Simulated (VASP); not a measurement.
# CaPb3 (Pm-3m) in VASP: a series of runs, part 2 of 2

VASP 6.6.1.

## Step 3: Relaxation of cell and atoms, PBEsol

This run uses another cell than the first one, of 29.25 Å³/atom.

The input, INCAR:

```
ALGO = Normal
EDIFF = 1E-6
EDIFFG = -0.01
ENCUT = 600
GGA = PS
IBRION = 2
ISIF = 3
ISMEAR = -1
LASPH = T
LCHARG = F
LREAL = F
LWAVE = F
NELM = 100
NSW = 60
PREC = Accurate
SIGMA = 0.15
```

The input, KPOINTS:

```
k-points
0
Gamma
  4 4 4
```

The input, POSCAR:

```
CaPb3
1.0
    4.8910000000      0.0000000000      0.0000000000
    0.0000000000      4.8910000000      0.0000000000
    0.0000000000      0.0000000000      4.8910000000
Ca Pb
1 3
Direct
    0.0000000000      0.0000000000      0.0000000000
    0.0000000000      0.5000000000      0.5000000000
    0.5000000000      0.0000000000      0.5000000000
    0.5000000000      0.5000000000      0.0000000000
```

Potentials or basis: VASP PAW PBE potentials, release 64 (Ca_sv, Pb_d).

On the command line:

```bash
$ cat potpaw_PBE.64/Ca_sv/POTCAR potpaw_PBE.64/Pb_d/POTCAR > POTCAR
$ mpirun -np 1 vasp_std > vasp.out
```

OUTCAR:

```text
EDIFF = 1E-6
   EDIFFG = -0.01
   ENCUT = 600
   GGA = PS
   IBRION = 2
   ISIF = 3
   ISMEAR = -1
   LASPH = T
   LREAL = F
   NELM = 100
   NSW = 60
   PREC = Accurate

 ion  position               nearest neighbor table
   1  0.000  0.000  0.000-   2 3.46   3 3.46   4 3.46   2 3.46   3 3.46   2 3.46   4 3.46   2 3.46
                             3 3.46   4 3.46   3 3.46   4 3.46
   2  0.000  0.500  0.500-   1 3.46   3 3.46   4 3.46   1 3.46   4 3.46   1 3.46   3 3.46   1 3.46
                             3 3.46   4 3.46   4 3.46   3 3.46
   3  0.500  0.000  0.500-   1 3.46   2 3.46   4 3.46   1 3.46   4 3.46   2 3.46   4 3.46   4 3.46
                             1 3.46   2 3.46   1 3.46   2 3.46
   4  0.500  0.500  0.000-   1 3.46   2 3.46   3 3.46   2 3.46   3 3.46   1 3.46   3 3.46   3 3.46
                             1 3.46   2 3.46   2 3.46   1 3.46

  LATTYP: Found a simple cubic cell.
 ALAT       =     4.8910000000

  Lattice vectors:

 A1 = (   4.8910000000,   0.0000000000,   0.0000000000)
 A2 = (   0.0000000000,   4.8910000000,   0.0000000000)
 A3 = (   0.0000000000,   0.0000000000,   4.8910000000)

Analysis of symmetry for initial positions (statically):
=====================================================================
 Subroutine PRICEL returns:
 Original cell was already a primitive cell.

 Routine SETGRP: Setting up the symmetry group for a
 simple cubic supercell.

 Subroutine GETGRP returns: Found 48 space group operations
 (whereof 48 operations were pure point group operations)
 out of a pool of 48 trial point group operations.

The static configuration has the point symmetry O_h .

Analysis of symmetry for dynamics (positions and initial velocities):
=====================================================================
 Subroutine PRICEL returns:
 Original cell was already a primitive cell.

 Routine SETGRP: Setting up the symmetry group for a
 simple cubic supercell.

 Subroutine GETGRP returns: Found 48 space group operations
 (whereof 48 operations were pure point group operations)
 out of a pool of 48 trial point group operations.
[... 166 lines left out ...]
 -----------------------------------------------------------------------------------
    total drift:                               -0.000000     -0.000000     -0.000000

  FREE ENERGIE OF THE ION-ELECTRON SYSTEM (eV)
  ---------------------------------------------------
  free  energy   TOTEN  =       -15.5443188322 eV

  energy  without entropy=      -15.3703849611  energy(sigma->0) =      -15.45735190

--------------------------------------- Ionic step        2  -------------------------------------------

 number of electron      51.9999987 magnetization

 Free energy of the ion-electron system (eV)
  ---------------------------------------------------
  ext. energy  EPLUGINS =         0.00000000
  ---------------------------------------------------
  free energy    TOTEN  =       -15.54455716 eV

  energy without entropy =      -15.37047405  energy(sigma->0) =      -15.45751561

 E-fermi :   6.4579     XC(G=0): -10.1592

 val. band max:        6.3060341949   @ k =   0.5000   0.2500   0.0000
 cond. band min:       6.6040123074   @ k =   0.5000   0.0000   0.0000
 fundamental gap:      0.2979781125
 Fermi energy:         6.4579214596

 k-point     1 :       0.0000    0.0000    0.0000
  band No.  band energies     occupation
      1     -34.8067      2.00000
      2     -15.9155      2.00000
      3     -15.9155      2.00000
      4     -15.9155      2.00000
      5     -10.5065      2.00000
      6     -10.5065      2.00000
[... 329 lines left out ...]
     30      10.1211      0.00000
     31      10.1211      0.00000

------------------------ aborting loop because EDIFF is reached ----------------------------------------

  FORCE on cell =-STRESS in cart. coord.  units (eV):
  Direction    XX          YY          ZZ          XY          YZ          ZX
  --------------------------------------------------------------------------------------
  -------------------------------------------------------------------------------------
  Total        0.0147257      0.0147257      0.0147257      0.0000000      0.0000000      0.0000000
  in kB        0.2025630      0.2025630      0.2025630      0.0000000      0.0000000      0.0000000
  external PRESSURE =       0.2025630 kB  Pullay stress =       0.0000000 kB

 VOLUME and BASIS-vectors are now :
 -----------------------------------------------------------------------------
  energy-cutoff  :      600.00
  volume of cell :      116.47
      direct lattice vectors                 reciprocal lattice vectors
     4.883625665  0.000000000  0.000000000     0.204765899  0.000000000  0.000000000
    -0.000000000  4.883625665  0.000000000    -0.000000000  0.204765899 -0.000000000
    -0.000000000  0.000000000  4.883625665    -0.000000000 -0.000000000  0.204765899

 POSITION                                       TOTAL-FORCE (eV/Angst)
 -----------------------------------------------------------------------------------
      0.00000      0.00000      0.00000        -0.000000      0.000000      0.000000
     -0.00000      2.44181      2.44181         0.000000      0.000000      0.000000
      2.44181      0.00000      2.44181         0.000000      0.000000      0.000000
      2.44181      2.44181      0.00000        -0.000000      0.000000      0.000000
 -----------------------------------------------------------------------------------
    total drift:                               -0.000000     -0.000000     -0.000000

  FREE ENERGIE OF THE ION-ELECTRON SYSTEM (eV)
  ---------------------------------------------------
  free  energy   TOTEN  =       -15.5445571596 eV

  energy  without entropy=      -15.3704740511  energy(sigma->0) =      -15.45751561

 reached required accuracy - stopping structural energy minimisation
```

CONTCAR:

```text
CaPb3
   1.00000000000000
     4.8836256649379299    0.0000000000000000    0.0000000000000000
    -0.0000000000000000    4.8836256649379299    0.0000000000000000
    -0.0000000000000000    0.0000000000000000    4.8836256649379299
  Ca              Pb
     1     3
Direct
     0.0000000000000000    0.0000000000000000    0.0000000000000000
     0.0000000000000000    0.5000000000000000    0.5000000000000000
     0.5000000000000000    0.0000000000000000    0.5000000000000000
     0.5000000000000000    0.5000000000000000    0.0000000000000000

  0.00000000E+00  0.00000000E+00  0.00000000E+00
  0.00000000E+00  0.00000000E+00  0.00000000E+00
  0.00000000E+00  0.00000000E+00  0.00000000E+00
  0.00000000E+00  0.00000000E+00  0.00000000E+00
```

Run time: 1.7 min. Hardware: 1 thread of Intel Xeon 8259CL, shared host; peak memory 0.26 GiB.

What came out:

| Item | Value |
| --- | --- |
| Free energy | -15.5446 eV |
| Relaxed volume | 29.12 Å³/atom |
| Relaxed cell | a = 4.884 Å, b = 4.884 Å, c = 4.884 Å, α = 90.00°, β = 90.00°, γ = 90.00° |
| Space group after relaxing (to 0.1 Å) | Pm-3m (No. 221) |
| Energy gained by relaxing | 0.1 meV/atom |
| Ionic steps | 2 |
| Pressure after relaxing | 0.0 GPa |
| Band gap on the k mesh | zero (bands 26 and 27 overlap by 2.03 eV) |

The path:
| step | energy change (eV) | largest force (eV/Å) | pressure (GPa) | volume (Å³) |
| --- | --- | --- | --- | --- |
| 1 | 0.0000 | 0.0000 | -0.17 | 117.00 |
| 2 | -0.0002 | 0.0000 | 0.02 | 116.47 |

Final structure:
```
Ca Pb
1.0
     4.88363    0.00000    0.00000
     0.00000    4.88363    0.00000
     0.00000    0.00000    4.88363
Ca Pb
1 3
Direct
  0.00000 0.00000 0.00000
  0.00000 0.50000 0.50000
  0.50000 0.00000 0.50000
  0.50000 0.50000 0.00000
```

Levels at points of the mesh, in eV from the Fermi level:
| k point | band 22 | band 23 | band 24 | band 25 | band 26 | band 27 | band 28 | band 29 | band 30 | band 31 |
| --- | --- | --- | --- | --- | --- | --- | --- | --- | --- | --- |
| (0.00, 0.00, 0.00) | -6.63 | -2.56 | -2.56 | -2.56 | 1.87 | 2.23 | 2.23 | 2.23 | 2.53 | 2.53 |
| (0.50, 0.00, 0.00) | -6.40 | -1.78 | -1.78 | -0.71 | -0.52 | 0.15 | 0.15 | 1.08 | 2.78 | 3.11 |
| (0.50, 0.50, 0.00) | -8.49 | -3.89 | -0.96 | -0.38 | -0.38 | 0.37 | 0.37 | 0.58 | 2.69 | 2.88 |
| (0.50, 0.50, 0.50) | -8.16 | -4.29 | -3.18 | -3.18 | -3.18 | 1.35 | 3.44 | 3.44 | 3.66 | 3.66 |

Caveat: the PAW data sets were made with another functional, which shifts forces and pressure a little; spin-orbit coupling is left out, which moves the levels of the heavy elements.
